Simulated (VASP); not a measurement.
# SrIr2 (Fd-3m) in VASP: notebook, part 2 of 2

VASP 6.6.1. Earlier steps stand in the parts before.

**5. Single point, PBEsol (volume scaled by 1.03)**

File INCAR:

```
SYSTEM = SrIr2
ALGO     = Fast           ! electronic algorithm
EDIFF    = 1E-6           ! SCF threshold, eV
ENCUT    = 520            ! plane-wave cutoff, eV
GGA      = PS             ! functional
ISIF     = 2              ! what is computed and relaxed
ISMEAR   = 0              ! smearing method
LASPH    = .True.         ! aspherical terms in the spheres
LCHARG   = .False.        ! write CHGCAR
LREAL    = .False.        ! projectors in reciprocal space
LWAVE    = .False.        ! write WAVECAR
NBANDS   = 37             ! bands
NELM     = 60             ! most SCF steps
PREC     = Accurate       ! precision mode
SIGMA    = 0.1            ! smearing width, eV
```

File KPOINTS:

```
k-points
0
Gamma
  8 8 8
  0 0 0
```

File POSCAR:

```
SrIr2
1.0
    0.0000000000      3.8573752485      3.8573752485
    3.8573752485      0.0000000000      3.8573752485
    3.8573752485      3.8573752485      0.0000000000
Sr Ir
2 4
Direct
    0.0000000000      0.0000000000      0.0000000000
    0.2500000000      0.2500000000      0.2500000000
    0.6250000000      0.6250000000      0.6250000000
    0.1250000000      0.6250000000      0.6250000000
    0.6250000000      0.6250000000      0.1250000000
    0.6250000000      0.1250000000      0.6250000000
```

Potentials or basis: VASP PAW PBE potentials, release 64 (Sr_sv, Ir).

The run is started by

```
$ cat potpaw_PBE.64/Sr_sv/POTCAR potpaw_PBE.64/Ir/POTCAR > POTCAR
$ mpirun -np 1 vasp_std > vasp.out
```

OUTCAR:

```text
SYSTEM = SrIr2
   EDIFF = 1E-6
   ENCUT = 520
   GGA = PS
   ISIF = 2
   ISMEAR = 0
   LASPH = .True.
   LREAL = .False.
   NELM = 60
   PREC = Accurate

 ion  position               nearest neighbor table
   1  0.000  0.000  0.000-   3 3.20   5 3.20   6 3.20   3 3.20   4 3.20   5 3.20   3 3.20   4 3.20
                             6 3.20   4 3.20   5 3.20   6 3.20   2 3.34   2 3.34   2 3.34   2 3.34
   2  0.250  0.250  0.250-   4 3.20   5 3.20   6 3.20   3 3.20   4 3.20   6 3.20   3 3.20   4 3.20
                             5 3.20   3 3.20   5 3.20   6 3.20   1 3.34   1 3.34   1 3.34   1 3.34
   3  0.625  0.625  0.625-   4 2.73   5 2.73   6 2.73   5 2.73   6 2.73   4 2.73   1 3.20   2 3.20
                             1 3.20   2 3.20   1 3.20   2 3.20
   4  0.125  0.625  0.625-   3 2.73   5 2.73   6 2.73   3 2.73   5 2.73   6 2.73   2 3.20   1 3.20
                             1 3.20   2 3.20   2 3.20   1 3.20
   5  0.625  0.625  0.125-   3 2.73   3 2.73   4 2.73   6 2.73   6 2.73   4 2.73   1 3.20   2 3.20
                             1 3.20   2 3.20   1 3.20   2 3.20
   6  0.625  0.125  0.625-   3 2.73   5 2.73   3 2.73   4 2.73   5 2.73   4 2.73   2 3.20   1 3.20
                             2 3.20   2 3.20   1 3.20   1 3.20

  LATTYP: Found a face centered cubic cell.
 ALAT       =     7.7147504970

  Lattice vectors:

 A1 = (   0.0000000000,   3.8573752485,   3.8573752485)
 A2 = (   3.8573752485,   0.0000000000,   3.8573752485)
 A3 = (   3.8573752485,   3.8573752485,   0.0000000000)

Analysis of symmetry for initial positions (statically):
=====================================================================
 Subroutine PRICEL returns:
 Original cell was already a primitive cell.

 Routine SETGRP: Setting up the symmetry group for a
 face centered cubic supercell.

 Subroutine GETGRP returns: Found 48 space group operations
 (whereof 24 operations were pure point group operations)
 out of a pool of 48 trial point group operations.

[... 146 lines left out ...]
  Fermi-wavevector in a.u.,A,eV,Ry     =   1.288751  2.435386 22.597626  1.660879
  Thomas-Fermi vector in A             =   2.420686
   LORBIT       =      0    0 simple, 1 ext, 2 COOP (PROOUT), +10 PAW based schemes
   GGA     = PS    functional components
   LHFCALC =     F    Hartree Fock is set to
   AEXX    =    0.0000 exact exchange contribution
   IVDW    =     0    specifies the selected vdW correction
   LEPSILON=     F    determine dielectric tensor
   LRPA    =     F    only Hartree local field effects (RPA)
 non-spin polarized calculation
 RMM-DIIS sequential band-by-band and
 Gauss-broadening in eV      SIGMA  =   0.10
  energy-cutoff  :      520.00
  volume of cell :      114.79
 maximum number of plane-waves:      3119
 NGX is ok and might be reduce to    42
   NGX = 21   NGY = 21   NGZ = 21

 number of electron      55.9999997 magnetization

 Free energy of the ion-electron system (eV)
  ---------------------------------------------------
  ext. energy  EPLUGINS =         0.00000000
  ---------------------------------------------------
  free energy    TOTEN  =       -44.31712611 eV

  energy without entropy =      -44.28181435  energy(sigma->0) =      -44.29947023

 E-fermi :   5.7933     XC(G=0): -11.9768

 val. band max:        5.7835611714   @ k =   0.5000   0.1250   0.0000
 cond. band min:       5.8156666805   @ k =   0.5000   0.0000   0.0000
 fundamental gap:      0.0321055091
 Fermi energy:         5.7933250393

 k-point     1 :       0.0000    0.0000    0.0000
  band No.  band energies     occupation
      1     -28.1279      2.00000
      2     -27.9176      2.00000
      3     -10.5480      2.00000
      4     -10.5480      2.00000
      5     -10.5480      2.00000
      6     -10.0097      2.00000
[... 949 lines left out ...]
     36       9.8607      0.00000
     37      10.7010      0.00000

 [... further k-points ...]

------------------------ aborting loop because EDIFF is reached ----------------------------------------

  FORCE on cell =-STRESS in cart. coord.  units (eV):
  Direction    XX          YY          ZZ          XY          YZ          ZX
  --------------------------------------------------------------------------------------
  -------------------------------------------------------------------------------------
  Total       -2.9273660     -2.9273660     -2.9273660      0.0000000      0.0000000     -0.0000000
  in kB      -40.8584550    -40.8584550    -40.8584550      0.0000000      0.0000000     -0.0000000
  external PRESSURE =     -40.8584550 kB  Pullay stress =       0.0000000 kB

 VOLUME and BASIS-vectors are now :
 -----------------------------------------------------------------------------
  energy-cutoff  :      520.00
  volume of cell :      114.79
      direct lattice vectors                 reciprocal lattice vectors
     0.000000000  3.857375248  3.857375248    -0.129621820  0.129621820  0.129621820
     3.857375248  0.000000000  3.857375248     0.129621820 -0.129621820  0.129621820
     3.857375248  3.857375248  0.000000000     0.129621820  0.129621820 -0.129621820

 POSITION                                       TOTAL-FORCE (eV/Angst)
 -----------------------------------------------------------------------------------
      0.00000      0.00000      0.00000        -0.000000     -0.000000     -0.000000
      1.92869      1.92869      1.92869         0.000000     -0.000000      0.000000
      4.82172      4.82172      4.82172         0.000000      0.000000      0.000000
      4.82172      2.89303      2.89303         0.000000      0.000000     -0.000000
      2.89303      2.89303      4.82172         0.000000      0.000000      0.000000
      2.89303      4.82172      2.89303         0.000000      0.000000     -0.000000
 -----------------------------------------------------------------------------------
    total drift:                                0.000000      0.000000      0.000000

  FREE ENERGIE OF THE ION-ELECTRON SYSTEM (eV)
  ---------------------------------------------------
  free  energy   TOTEN  =       -44.3171261110 eV

  energy  without entropy=      -44.2818143514  energy(sigma->0) =      -44.29947023
```

OSZICAR:

```text
N       E                     dE             d eps       ncg     rms          rms(c)
DAV:   1     0.565789871441E+03    0.56579E+03   -0.25527E+04  2146   0.148E+03
DAV:   2     0.239175891355E+01   -0.56340E+03   -0.54194E+03  2146   0.443E+02
DAV:   3    -0.447475793929E+02   -0.47139E+02   -0.44687E+02  2960   0.117E+02
[... 13 lines left out ...]
RMM:  17    -0.443171185584E+02   -0.82122E-05   -0.83360E-05  3162   0.243E-02    0.495E-03
RMM:  18    -0.443171226068E+02   -0.40483E-05   -0.42041E-05  2954   0.175E-02    0.149E-03
RMM:  19    -0.443171245680E+02   -0.19613E-05   -0.20343E-05  2698   0.126E-02    0.119E-03
RMM:  20    -0.443171256409E+02   -0.10729E-05   -0.11524E-05  2417   0.962E-03    0.382E-04
RMM:  21    -0.443171261110E+02   -0.47009E-06   -0.51709E-06  2180   0.760E-03
   1 F= -.44317126E+02 E0= -.44299470E+02  d E =-.353118E-01
```

Run time: 2.5 min. Hardware: 1 thread of Intel Xeon Platinum 8559C (Emerald Rapids), shared host; peak memory 0.32 GiB.

Results:

| Property | Result |
| --- | --- |
| Free energy | -44.3171 eV |
| Pressure | -4.1 GPa |
| Band gap on the k mesh | zero (band 28 reaches 6.69 eV, above the bottom of band 29 at 5.63 eV) |

Levels at points of the mesh, in eV from the Fermi level:
```csv
k point,band 24,band 25,band 26,band 27,band 28,band 29,band 30,band 31,band 32,band 33
"(0.00, 0.00, 0.00)",-0.25,-0.17,-0.17,0.90,0.90,1.22,1.38,1.38,1.38,2.23
"(0.50, 0.00, 0.00)",-1.64,-0.40,-0.40,-0.35,0.02,0.02,1.89,2.23,2.59,2.59
"(0.50, 0.50, 0.00)",-1.95,-1.55,-1.55,-0.29,-0.29,-0.17,-0.17,1.88,1.88,3.91
```

Caveat: the PAW data sets were made with another functional, which shifts forces and pressure a little; spin-orbit coupling is left out, which moves the levels of the heavy elements.

**6. Single point, PBEsol (volume scaled by 1.06)**

File INCAR:

```
SYSTEM = SrIr2
PREC = Accurate
ENCUT = 520
EDIFF = 1E-7
ISMEAR = 0
SIGMA = 0.1
LREAL = .FALSE.
LASPH = .TRUE.
NELM = 60
ALGO = Fast
ISIF = 2
LWAVE = .FALSE.
LCHARG = .TRUE.
GGA = PS
LELF = .TRUE.
LVHAR = .TRUE.
NBANDS = 37
```

File KPOINTS:

```
regular mesh
0
G
  8 8 8
  0 0 0
```

POSCAR, as its differences from that of step 5:

```diff
@@ -2,5 +2,5 @@
 1.0
-    0.0000000000      3.8573752485      3.8573752485
-    3.8573752485      0.0000000000      3.8573752485
-    3.8573752485      3.8573752485      0.0000000000
+    0.0000000000      3.8944676705      3.8944676705
+    3.8944676705      0.0000000000      3.8944676705
+    3.8944676705      3.8944676705      0.0000000000
 Sr Ir
```

Potentials or basis: VASP PAW PBE potentials, release 64 (Sr_sv, Ir).

The run is started by

```
$ cat potpaw_PBE.64/Sr_sv/POTCAR potpaw_PBE.64/Ir/POTCAR > POTCAR
$ mpirun -np 1 vasp_std > vasp.out
```

OUTCAR:

```text
SYSTEM = SrIr2
   PREC = Accurate
   ENCUT = 520
   EDIFF = 1E-7
   ISMEAR = 0
   LREAL = .FALSE.
   LASPH = .TRUE.
   NELM = 60
   ISIF = 2
   GGA = PS

 ion  position               nearest neighbor table
   1  0.000  0.000  0.000-   5 3.23   6 3.23   4 3.23   5 3.23   4 3.23   6 3.23   3 3.23   3 3.23
                             3 3.23   4 3.23   5 3.23   6 3.23   2 3.37   2 3.37   2 3.37   2 3.37
   2  0.250  0.250  0.250-   4 3.23   6 3.23   4 3.23   5 3.23   5 3.23   6 3.23   3 3.23   4 3.23
                             5 3.23   3 3.23   6 3.23   3 3.23   1 3.37   1 3.37   1 3.37   1 3.37
   3  0.625  0.625  0.625-   4 2.75   5 2.75   6 2.75   5 2.75   6 2.75   4 2.75   1 3.23   2 3.23
                             1 3.23   2 3.23   1 3.23   2 3.23
   4  0.125  0.625  0.625-   3 2.75   5 2.75   6 2.75   3 2.75   5 2.75   6 2.75   2 3.23   1 3.23
                             2 3.23   1 3.23   1 3.23   2 3.23
   5  0.625  0.625  0.125-   3 2.75   3 2.75   4 2.75   6 2.75   6 2.75   4 2.75   1 3.23   2 3.23
                             1 3.23   2 3.23   1 3.23   2 3.23
   6  0.625  0.125  0.625-   3 2.75   5 2.75   3 2.75   4 2.75   5 2.75   4 2.75   1 3.23   2 3.23
                             1 3.23   2 3.23   1 3.23   2 3.23

  LATTYP: Found a face centered cubic cell.
 ALAT       =     7.7889353410

  Lattice vectors:

 A1 = (   0.0000000000,   3.8944676705,   3.8944676705)
 A2 = (   3.8944676705,   0.0000000000,   3.8944676705)
 A3 = (   3.8944676705,   3.8944676705,   0.0000000000)

Analysis of symmetry for initial positions (statically):
=====================================================================
 Subroutine PRICEL returns:
 Original cell was already a primitive cell.

 Routine SETGRP: Setting up the symmetry group for a
 face centered cubic supercell.

 Subroutine GETGRP returns: Found 48 space group operations
 (whereof 24 operations were pure point group operations)
 out of a pool of 48 trial point group operations.

The static configuration has the point symmetry T_d .
 The point group associated with its full space group is O_h .

Analysis of symmetry for dynamics (positions and initial velocities):
=====================================================================
 Subroutine PRICEL returns:
 Original cell was already a primitive cell.

 Routine SETGRP: Setting up the symmetry group for a
 face centered cubic supercell.

 Subroutine GETGRP returns: Found 48 space group operations
 (whereof 24 operations were pure point group operations)
 out of a pool of 48 trial point group operations.

The dynamic configuration has the point symmetry T_d .
 The point group associated with its full space group is O_h .

 Subroutine INISYM returns: Found 48 space group operations
 (whereof 24 operations are pure point group operations),
 and found     1 'primitive' translations

----------------------------------------------------------------------------------------

                                     Primitive cell

  volume of cell :     118.1338

  direct lattice vectors                    reciprocal lattice vectors
     0.000000000  3.894467671  3.894467671    -0.128387251  0.128387251  0.128387251
     3.894467671  0.000000000  3.894467671     0.128387251 -0.128387251  0.128387251
     3.894467671  3.894467671  0.000000000     0.128387251  0.128387251 -0.128387251

  length of vectors
[... 69 lines left out ...]
  0.500000  0.250000  0.125000     48.000000
 -0.375000  0.250000  0.125000     24.000000
 [... further k-points ...]
   k-points           NKPTS =     29   k-points in BZ     NKDIM =     29   number of bands    NBANDS=     37
   number of dos      NEDOS =    301   number of ions     NIONS =      6
   total plane-waves  NPLWV =  74088
   dimension x,y,z NGX =    42 NGY =   42 NGZ =   42
   dimension x,y,z NGXF=    84 NGYF=   84 NGZF=   84
   ions per type =               2   4
   NGX,Y,Z   is equivalent  to a cutoff of  12.68, 12.68, 12.68 a.u.
   NGXF,Y,Z  is equivalent  to a cutoff of  25.36, 25.36, 25.36 a.u.
 SYSTEM =  SrIr2
   PREC   = accura    normal or accurate (medium, high low for compatibility)
   ISTART =      0    job   : 0-new  1-cont  2-samecut
   ICHARG =      2    charge: 1-file 2-atom 10-const
   ISPIN  =      1    spin polarized calculation?
   LNONCOLLINEAR =      F non collinear calculations
   LSORBIT =      F    spin-orbit coupling
   LASPH  =      T    aspherical Exc in radial PAW
   ENCUT  =  520.0 eV  38.22 Ry    6.18 a.u.  10.24 10.24 10.24*2*pi/ulx,y,z
   NELM   =     60;   NELMIN=  2; NELMDL= -5     # of ELM steps
   EDIFF  = 0.1E-06   stopping-criterion for ELM
   LREAL  =      F    real-space projection
   EDIFFG = 0.1E-05   stopping-criterion for IOM
   NSW    =      0    number of steps for IOM
   IBRION =     -1    ionic relax: 0-MD 1-quasi-New 2-CG
   NFREE  =      0    steps in history (QN), initial steepest desc. (CG)
   ISIF   =      2    stress and relaxation
   ISYM   =      2    0-nonsym 1-usesym 2-fastsym
   POTIM  = 0.5000    time-step for ionic-motion
   TEBEG  =    0.0;   TEEND  =   0.0 temperature during run
   PSTRESS=    0.0 pullay stress
   NELECT =      56.0000    total number of electrons
   NUPDOWN=      -1.0000    fix difference up-down
   EMIN   =  10.00;   EMAX   =-10.00  energy-range for DOS
   EFERMI =   0.00;   METHOD = LEGACY
   ISMEAR =     0;   SIGMA  =   0.10  broadening in eV -4-tet -1-fermi 0-gaus
   EFERMI_NEDOS =   21; number of points for ismear=-14 and -15
   IALGO  =     68    algorithm
   IMIX   =      4    mixing-type and parameters
     AMIX     =   0.40;   BMIX     =  1.00
     AMIX_MAG =   1.60;   BMIX_MAG =  1.00
  volume/ion in A,a.u.               =      19.69       132.87
  Fermi-wavevector in a.u.,A,eV,Ry     =   1.276476  2.412190 22.169219  1.629392
  Thomas-Fermi vector in A             =   2.409130
   LORBIT       =      0    0 simple, 1 ext, 2 COOP (PROOUT), +10 PAW based schemes
   GGA     = PS    functional components
   LHFCALC =     F    Hartree Fock is set to
   AEXX    =    0.0000 exact exchange contribution
   IVDW    =     0    specifies the selected vdW correction
   LEPSILON=     F    determine dielectric tensor
   LRPA    =     F    only Hartree local field effects (RPA)
 non-spin polarized calculation
 RMM-DIIS sequential band-by-band and
 Gauss-broadening in eV      SIGMA  =   0.10
  energy-cutoff  :      520.00
  volume of cell :      118.13
 maximum number of plane-waves:      3218
 NGX is ok and might be reduce to    42
   NGX = 21   NGY = 21   NGZ = 21

 number of electron      56.0000003 magnetization

 Free energy of the ion-electron system (eV)
  ---------------------------------------------------
  ext. energy  EPLUGINS =         0.00000000
  ---------------------------------------------------
  free energy    TOTEN  =       -44.19045399 eV

  energy without entropy =      -44.15385269  energy(sigma->0) =      -44.17215334

 E-fermi :   5.5033     XC(G=0): -11.8249

 val. band max:        5.4928757872   @ k =   0.5000   0.1250   0.0000
 cond. band min:       5.5228263571   @ k =   0.5000   0.0000   0.0000
 fundamental gap:      0.0299505699
 Fermi energy:         5.5033005404

 k-point     1 :       0.0000    0.0000    0.0000
  band No.  band energies     occupation
      1     -28.4592      2.00000
      2     -28.2710      2.00000
      3     -10.8419      2.00000
      4     -10.8419      2.00000
      5     -10.8419      2.00000
      6     -10.3468      2.00000
[... 949 lines left out ...]
     36       9.4908      0.00000
     37      10.6966      0.00000

 [... further k-points ...]

------------------------ aborting loop because EDIFF is reached ----------------------------------------

  FORCE on cell =-STRESS in cart. coord.  units (eV):
  Direction    XX          YY          ZZ          XY          YZ          ZX
  --------------------------------------------------------------------------------------
  -------------------------------------------------------------------------------------
  Total       -5.9151972     -5.9151972     -5.9151972     -0.0000000      0.0000000      0.0000000
  in kB      -80.2242203    -80.2242203    -80.2242203     -0.0000000      0.0000000      0.0000000
  external PRESSURE =     -80.2242203 kB  Pullay stress =       0.0000000 kB

 VOLUME and BASIS-vectors are now :
 -----------------------------------------------------------------------------
  energy-cutoff  :      520.00
  volume of cell :      118.13
      direct lattice vectors                 reciprocal lattice vectors
     0.000000000  3.894467671  3.894467671    -0.128387251  0.128387251  0.128387251
     3.894467671  0.000000000  3.894467671     0.128387251 -0.128387251  0.128387251
     3.894467671  3.894467671  0.000000000     0.128387251  0.128387251 -0.128387251

 POSITION                                       TOTAL-FORCE (eV/Angst)
 -----------------------------------------------------------------------------------
      0.00000      0.00000      0.00000         0.000000      0.000000     -0.000000
      1.94723      1.94723      1.94723         0.000000      0.000000      0.000000
      4.86808      4.86808      4.86808        -0.000000     -0.000000      0.000000
      4.86808      2.92085      2.92085        -0.000000     -0.000000      0.000000
      2.92085      2.92085      4.86808        -0.000000     -0.000000      0.000000
      2.92085      4.86808      2.92085        -0.000000     -0.000000      0.000000
 -----------------------------------------------------------------------------------
    total drift:                                0.000000      0.000000      0.000000

  FREE ENERGIE OF THE ION-ELECTRON SYSTEM (eV)
  ---------------------------------------------------
  free  energy   TOTEN  =       -44.1904539885 eV

  energy  without entropy=      -44.1538526860  energy(sigma->0) =      -44.17215334
```

Wall time 3.9 min (1 thread of Intel Xeon Platinum 8559C (Emerald Rapids), shared host); peak memory 0.32 GiB.

What came out:

```
Free energy            : -44.1905 eV
Pressure               : -8.0 GPa
Band gap on the k mesh : zero (band 28 reaches 6.46 eV, above the bottom of band 29 at 5.35 eV)
```

Caveat: the PAW data sets were made with another functional, which shifts forces and pressure a little; spin-orbit coupling is left out, which moves the levels of the heavy elements.

**7. Summary**

| cell | further INCAR settings | gap on the mesh (eV) | pressure (GPa) |
| --- | --- | --- | --- |
| a = 5.291 Å, angles 60.0°, 6 atoms | ALGO = Fast; EDIFF = 1e-07; NBANDS = 37 | none | 12.8 |
| a = 5.347 Å, angles 60.0°, 6 atoms | ALGO = Fast; EDIFF = 1e-06; NBANDS = 37 | none | 6.2 |
| a = 5.402 Å, angles 60.0°, 6 atoms | ALGO = Fast; EDIFF = 1e-06; NBANDS = 37 | none | 0.6 |
| a = 5.455 Å, angles 60.0°, 6 atoms | ALGO = Fast; EDIFF = 1e-06; NBANDS = 37 | none | -4.1 |
| a = 5.508 Å, angles 60.0°, 6 atoms | ALGO = Fast; EDIFF = 1e-07; NBANDS = 37 | none | -8.0 |

Alike in all rows: task single point; level PBEsol; potentials or basis VASP PAW PBE potentials, release 64 (Sr_sv, Ir); no spin polarisation; k mesh 8 × 8 × 8; cutoff (eV) 520; smearing gaussian 0.1 eV.

Caveats: the PAW data sets were made with another functional, which shifts forces and pressure a little; spin-orbit coupling is left out, which moves the levels of the heavy elements.

Absolute energies hang on the potentials; compare differences alone.
